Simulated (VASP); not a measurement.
# Ca2GeN2 (I4_1/amd) in VASP: single point with PBE

Aim: the single point of Ca2GeN2 with PBE.

Program: VASP 6.6.1. These are calculated values, not measurements. Logs are shortened: lines on timing, memory, paths and dates and some standing lists are left out, and cuts for length are marked.

**1. The cell of the first run**

The structure is tetragonal, space group I4_1/amd (No. 141). The conventional cell has a = 5.239 Å, b = 5.239 Å, c = 11.264 Å, α = 90.00°, β = 90.00°, γ = 90.00°. Within 3.1 Å of Ca (site symmetry 2/m) lie 6 N at 2.33 to 3.06 Å and 2 Ca at 2.62 Å. Within 3.0 Å of Ge (site symmetry -4m2) lie 6 N at 2.30 to 2.67 Å. N (site symmetry 2mm) has 3 Ge at 2.30 to 2.67 Å and 6 Ca at 2.33 to 3.06 Å and 2 N at 3.17 Å within 3.2 Å.

The cell was generated, and may not be a known phase.

**2. Single point, PBE**

Contents of INCAR:

```
ALGO = Normal
EDIFF = 1E-6
ENCUT = 600
GGA = PE
GGA_COMPAT = F
ISIF = 2
ISMEAR = 0
LASPH = T
LCHARG = T
LELF = T
LREAL = F
LVHAR = T
LWAVE = F
NBANDS = 55
NELM = 120
PREC = Accurate
SIGMA = 0.15
```

Contents of KPOINTS:

```
k-points
0
Gamma
  3 3 3
```

Contents of POSCAR:

```
Ca2GeN2
1.0
   -2.6194671819      2.6194671819      5.6320920005
    2.6194671819     -2.6194671819      5.6320920005
    2.6194671819      2.6194671819     -5.6320920005
Ca Ge N
4 2 4
Direct
    0.3750000000      0.1250000000      0.2500000000
    0.8750000000      0.1250000000      0.2500000000
    0.8750000000      0.6250000000      0.7500000000
    0.8750000000      0.1250000000      0.7500000000
    0.5000000000      0.5000000000      0.0000000000
    0.2500000000      0.7500000000      0.5000000000
    0.0457579286      0.5457579286      0.5000000000
    0.2957579286      0.2957579286      0.0000000000
    0.7042420714      0.7042420714      0.0000000000
    0.4542420714      0.9542420714      0.5000000000
```

Potentials or basis: VASP PAW PBE potentials, release 64 (Ca_sv, Ge_d, N).

The run is started by

```
cat potpaw_PBE.64/Ca_sv/POTCAR potpaw_PBE.64/Ge_d/POTCAR potpaw_PBE.64/N/POTCAR > POTCAR
mpirun -np 1 vasp_std > vasp.out
```

OUTCAR:

```text
EDIFF = 1E-6
   ENCUT = 600
   GGA = PE
   ISIF = 2
   ISMEAR = 0
   LASPH = T
   LREAL = F
   NELM = 120
   PREC = Accurate

 ion  position               nearest neighbor table
   1  0.375  0.125  0.250-   8 2.33  10 2.33   4 2.62   4 2.62
   2  0.875  0.125  0.250-   7 2.33   9 2.33   3 2.62   3 2.62
   3  0.875  0.625  0.750-   7 2.33   9 2.33   2 2.62   2 2.62
   4  0.875  0.125  0.750-   8 2.33  10 2.33   1 2.62   1 2.62
   5  0.500  0.500  0.000-   8 2.30   9 2.30
   6  0.250  0.750  0.500-   7 2.30  10 2.30
   7  0.046  0.546  0.500-   6 2.30   3 2.33   2 2.33
   8  0.296  0.296  0.000-   5 2.30   1 2.33   4 2.33
   9  0.704  0.704  0.000-   5 2.30   3 2.33   2 2.33
  10  0.454  0.954  0.500-   6 2.30   1 2.33   4 2.33

  LATTYP: Found a body centered tetragonal cell.
 ALAT       =     5.2389343638
 C/A-ratio  =     2.1500906900

  Lattice vectors:

 A1 = (  -2.6194671819,   2.6194671819,   5.6320920005)
 A2 = (   2.6194671819,  -2.6194671819,   5.6320920005)
 A3 = (   2.6194671819,   2.6194671819,  -5.6320920005)

Analysis of symmetry for initial positions (statically):
=====================================================================
 Subroutine PRICEL returns:
 Original cell was already a primitive cell.

 Routine SETGRP: Setting up the symmetry group for a
 body centered tetragonal supercell.

 Subroutine GETGRP returns: Found 16 space group operations
 (whereof  8 operations were pure point group operations)
 out of a pool of 16 trial point group operations.

The static configuration has the point symmetry D_2d.
 The point group associated with its full space group is D_4h.

Analysis of symmetry for dynamics (positions and initial velocities):
=====================================================================
 Subroutine PRICEL returns:
 Original cell was already a primitive cell.

 Routine SETGRP: Setting up the symmetry group for a
 body centered tetragonal supercell.

 Subroutine GETGRP returns: Found 16 space group operations
 (whereof  8 operations were pure point group operations)
 out of a pool of 16 trial point group operations.

The dynamic configuration has the point symmetry D_2d.
 The point group associated with its full space group is D_4h.

 Subroutine INISYM returns: Found 16 space group operations
 (whereof  8 operations are pure point group operations),
 and found     1 'primitive' translations

----------------------------------------------------------------------------------------

                                     Primitive cell

  volume of cell :     154.5808

  direct lattice vectors                    reciprocal lattice vectors
    -2.619467182  2.619467182  5.632092001     0.000000000  0.190878513  0.088776959
     2.619467182 -2.619467182  5.632092001     0.190878513  0.000000000  0.088776959
     2.619467182  2.619467182 -5.632092001     0.190878513  0.190878513  0.000000000

  length of vectors
     6.741192546  6.741192546  6.741192546     0.210513551  0.210513551  0.269942982

  position of ions in fractional coordinates (direct lattice)
     0.375000000  0.125000000  0.250000000
     0.875000000  0.125000000  0.250000000
     0.875000000  0.625000000  0.750000000
     0.875000000  0.125000000  0.750000000
     0.500000000  0.500000000  0.000000000
     0.250000000  0.750000000  0.500000000
     0.045757929  0.545757929  0.500000000
     0.295757929  0.295757929  0.000000000
     0.704242071  0.704242071  0.000000000
     0.454242071  0.954242071  0.500000000

  ion indices of the primitive-cell ions
   primitive index   ion index
                 1           1
                 2           2
                 3           3
                 4           4
                 5           5
                 6           6
                 7           7
                 8           8
                 9           9
                10          10

----------------------------------------------------------------------------------------

 KPOINTS: k-points

Automatic generation of k-mesh.
 Grid dimensions read from file:
 generate k-points for:    3    3    3

 Generating k-lattice:

  Cartesian coordinates                     Fractional coordinates (reciprocal lattice)
     0.000000000  0.063626171  0.029592320     0.333333333  0.000000000 -0.000000000
     0.063626171  0.000000000  0.029592320     0.000000000  0.333333333 -0.000000000
     0.063626171  0.063626171  0.000000000     0.000000000  0.000000000  0.333333333

  Length of vectors
     0.070171184  0.070171184  0.089980994

  Shift w.r.t. Gamma in fractional coordinates (k-lattice)
     0.000000000  0.000000000  0.000000000

 Subroutine IBZKPT returns following result:
 ===========================================

 Found      6 irreducible k-points:

 Following reciprocal coordinates:
            Coordinates               Weight
  0.000000  0.000000  0.000000      1.000000
  0.333333 -0.000000  0.000000      8.000000
  0.333333  0.333333  0.000000      8.000000
 -0.333333  0.333333  0.000000      4.000000
 -0.333333  0.333333  0.333333      4.000000
 -0.333333 -0.333333  0.333333      2.000000
   k-points           NKPTS =      6   k-points in BZ     NKDIM =      6   number of bands    NBANDS=     55
   number of dos      NEDOS =    301   number of ions     NIONS =     10
   total plane-waves  NPLWV = 157464
   dimension x,y,z NGX =    54 NGY =   54 NGZ =   54
   dimension x,y,z NGXF=   108 NGYF=  108 NGZF=  108
   ions per type =               4   2   4
   NGX,Y,Z   is equivalent  to a cutoff of  13.32, 13.32, 13.32 a.u.
   NGXF,Y,Z  is equivalent  to a cutoff of  26.63, 26.63, 26.63 a.u.
 SYSTEM =  unknown system
   PREC   = accura    normal or accurate (medium, high low for compatibility)
   ISTART =      0    job   : 0-new  1-cont  2-samecut
   ICHARG =      2    charge: 1-file 2-atom 10-const
   ISPIN  =      1    spin polarized calculation?
   LNONCOLLINEAR =      F non collinear calculations
   LSORBIT =      F    spin-orbit coupling
   LASPH  =      T    aspherical Exc in radial PAW
   ENCUT  =  600.0 eV  44.10 Ry    6.64 a.u.  13.46 13.46 13.46*2*pi/ulx,y,z
   NELM   =    120;   NELMIN=  2; NELMDL= -5     # of ELM steps
   EDIFF  = 0.1E-05   stopping-criterion for ELM
   LREAL  =      F    real-space projection
   EDIFFG = 0.1E-04   stopping-criterion for IOM
   NSW    =      0    number of steps for IOM
   IBRION =     -1    ionic relax: 0-MD 1-quasi-New 2-CG
   NFREE  =      0    steps in history (QN), initial steepest desc. (CG)
   ISIF   =      2    stress and relaxation
   ISYM   =      2    0-nonsym 1-usesym 2-fastsym
   POTIM  = 0.5000    time-step for ionic-motion
   TEBEG  =    0.0;   TEEND  =   0.0 temperature during run
   PSTRESS=    0.0 pullay stress
   NELECT =      88.0000    total number of electrons
   NUPDOWN=      -1.0000    fix difference up-down
   EMIN   =  10.00;   EMAX   =-10.00  energy-range for DOS
   EFERMI =   0.00;   METHOD = LEGACY
   ISMEAR =     0;   SIGMA  =   0.15  broadening in eV -4-tet -1-fermi 0-gaus
   EFERMI_NEDOS =   21; number of points for ismear=-14 and -15
   IALGO  =     38    algorithm
   IMIX   =      4    mixing-type and parameters
     AMIX     =   0.40;   BMIX     =  1.00
     AMIX_MAG =   1.60;   BMIX_MAG =  1.00
  volume/ion in A,a.u.               =      15.46       104.32
  Fermi-wavevector in a.u.,A,eV,Ry     =   1.356804  2.563988 25.047204  1.840918
  Thomas-Fermi vector in A             =   2.483776
   LORBIT       =      0    0 simple, 1 ext, 2 COOP (PROOUT), +10 PAW based schemes
   GGA     = PE    functional components
   LHFCALC =     F    Hartree Fock is set to
   AEXX    =    0.0000 exact exchange contribution
   IVDW    =     0    specifies the selected vdW correction
   LEPSILON=     F    determine dielectric tensor
   LRPA    =     F    only Hartree local field effects (RPA)
 non-spin polarized calculation
 Gauss-broadening in eV      SIGMA  =   0.15
  energy-cutoff  :      600.00
  volume of cell :      154.58
 maximum number of plane-waves:      5175
 NGX is ok and might be reduce to    54
   NGX = 27   NGY = 27   NGZ = 27

 number of electron      87.9999996 magnetization

 Free energy of the ion-electron system (eV)
  ---------------------------------------------------
  ext. energy  EPLUGINS =         0.00000000
  ---------------------------------------------------
  free energy    TOTEN  =       -46.80207605 eV

  energy without entropy =      -46.74980230  energy(sigma->0) =      -46.77593917

 E-fermi :   5.2134     XC(G=0): -10.6954

 val. band max:        5.2036759505   @ k =   0.3333  -0.0000   0.0000
 cond. band min:       5.5006461528   @ k =  -0.3333   0.3333   0.0000
 fundamental gap:      0.2969702022
 Fermi energy:         5.2133781566

 k-point     1 :       0.0000    0.0000    0.0000
  band No.  band energies     occupation
      1     -35.7598      2.00000
      2     -35.6932      2.00000
      3     -35.3009      2.00000
      4     -35.3009      2.00000
      5     -19.3338      2.00000
      6     -19.3299      2.00000
[... 47 lines left out ...]
     54       8.9387      0.00000
     55       9.1745      0.00000

 k-point     2 :       0.3333   -0.0000    0.0000
  band No.  band energies     occupation
      1     -35.7325      2.00000
      2     -35.6187      2.00000
      3     -35.4117      2.00000
      4     -35.3009      2.00000
      5     -19.3325      2.00000
      6     -19.3310      2.00000
[... 47 lines left out ...]
     54       8.7705      0.00000
     55       8.9834      0.00000

 k-point     3 :       0.3333    0.3333    0.0000
  band No.  band energies     occupation
      1     -35.6377      2.00000
      2     -35.6127      2.00000
      3     -35.4153      2.00000
      4     -35.4069      2.00000
      5     -19.3317      2.00000
      6     -19.3314      2.00000
[... 47 lines left out ...]
     54       8.5044      0.00000
     55       8.9942      0.00000

 k-point     4 :      -0.3333    0.3333    0.0000
  band No.  band energies     occupation
      1     -35.6495      2.00000
      2     -35.5993      2.00000
      3     -35.4203      2.00000
      4     -35.4033      2.00000
      5     -19.3319      2.00000
      6     -19.3312      2.00000
[... 47 lines left out ...]
     54       8.1942      0.00000
     55       8.7123      0.00000

 k-point     5 :      -0.3333    0.3333    0.3333
  band No.  band energies     occupation
      1     -35.7274      2.00000
      2     -35.6246      2.00000
      3     -35.4110      2.00000
      4     -35.3009      2.00000
      5     -19.3318      2.00000
      6     -19.3317      2.00000
[... 47 lines left out ...]
     54       8.6936      0.00000
     55       9.3748      0.00000

 k-point     6 :      -0.3333   -0.3333    0.3333
  band No.  band energies     occupation
      1     -35.7433      2.00000
      2     -35.7100      2.00000
      3     -35.3009      2.00000
      4     -35.3009      2.00000
      5     -19.3328      2.00000
      6     -19.3309      2.00000
[... 47 lines left out ...]
     54       8.9987      0.00000
     55       9.1147      0.00000

------------------------ aborting loop because EDIFF is reached ----------------------------------------

  FORCE on cell =-STRESS in cart. coord.  units (eV):
  Direction    XX          YY          ZZ          XY          YZ          ZX
  --------------------------------------------------------------------------------------
  -------------------------------------------------------------------------------------
  Total        0.5757063      0.5757063      1.1392597      0.0000000     -0.0000000      0.0000000
  in kB        5.9669986      5.9669986     11.8080361      0.0000000     -0.0000000      0.0000000
  external PRESSURE =       7.9140111 kB  Pullay stress =       0.0000000 kB

 VOLUME and BASIS-vectors are now :
 -----------------------------------------------------------------------------
  energy-cutoff  :      600.00
  volume of cell :      154.58
      direct lattice vectors                 reciprocal lattice vectors
    -2.619467182  2.619467182  5.632092001     0.000000000  0.190878513  0.088776959
     2.619467182 -2.619467182  5.632092001     0.190878513  0.000000000  0.088776959
     2.619467182  2.619467182 -5.632092001     0.190878513  0.190878513  0.000000000

 POSITION                                       TOTAL-FORCE (eV/Angst)
 -----------------------------------------------------------------------------------
      0.00000      1.30973      1.40802        -0.000000     -0.000000      0.000000
     -1.30973      2.61947      4.22407        -0.000000     -0.000000      0.000000
      1.30973      2.61947      4.22407        -0.000000     -0.000000      0.000000
     -0.00000      3.92920      1.40802        -0.000000     -0.000000      0.000000
      0.00000      0.00000      5.63209        -0.000000     -0.000000      0.000000
      2.61947      0.00000      2.81605        -0.000000     -0.000000      0.000000
      2.61947      0.00000      0.51543        -0.000000      0.000000      0.048308
      0.00000      0.00000      3.33147         0.000000     -0.000000      0.048308
      0.00000      0.00000      7.93271         0.000000     -0.000000     -0.048308
      2.61947      0.00000      5.11667        -0.000000      0.000000     -0.048308
 -----------------------------------------------------------------------------------
    total drift:                                0.000000     -0.000000      0.000000

  FREE ENERGIE OF THE ION-ELECTRON SYSTEM (eV)
  ---------------------------------------------------
  free  energy   TOTEN  =       -46.8020760501 eV

  energy  without entropy=      -46.7498022955  energy(sigma->0) =      -46.77593917
```

Run time: 4.1 min. Hardware: 1 thread of Intel Xeon (Emerald Rapids), shared host; peak memory 0.41 GiB.

What came out:

```
Free energy            : -46.8021 eV
Pressure               : 0.8 GPa
Largest force          : 0.048 eV/Å
Band gap on the k mesh : zero (bands 44 and 45 overlap by 0.69 eV)
```

Forces in eV/Å, atoms in the order of the input:
```
Ca   0.000  0.000  0.000
Ca   0.000  0.000  0.000
Ca   0.000  0.000  0.000
Ca   0.000  0.000  0.000
Ge   0.000  0.000  0.000
Ge   0.000  0.000  0.000
N    0.000  0.000  0.048
N    0.000  0.000  0.048
N    0.000  0.000 -0.048
N    0.000  0.000 -0.048
```

Caveat: the k points lie up to 0.44 Å⁻¹ apart, too coarse for converged energies and pressures of a metal.

The gap in the log of VASP goes by the Fermi energy; the results here count the filled bands.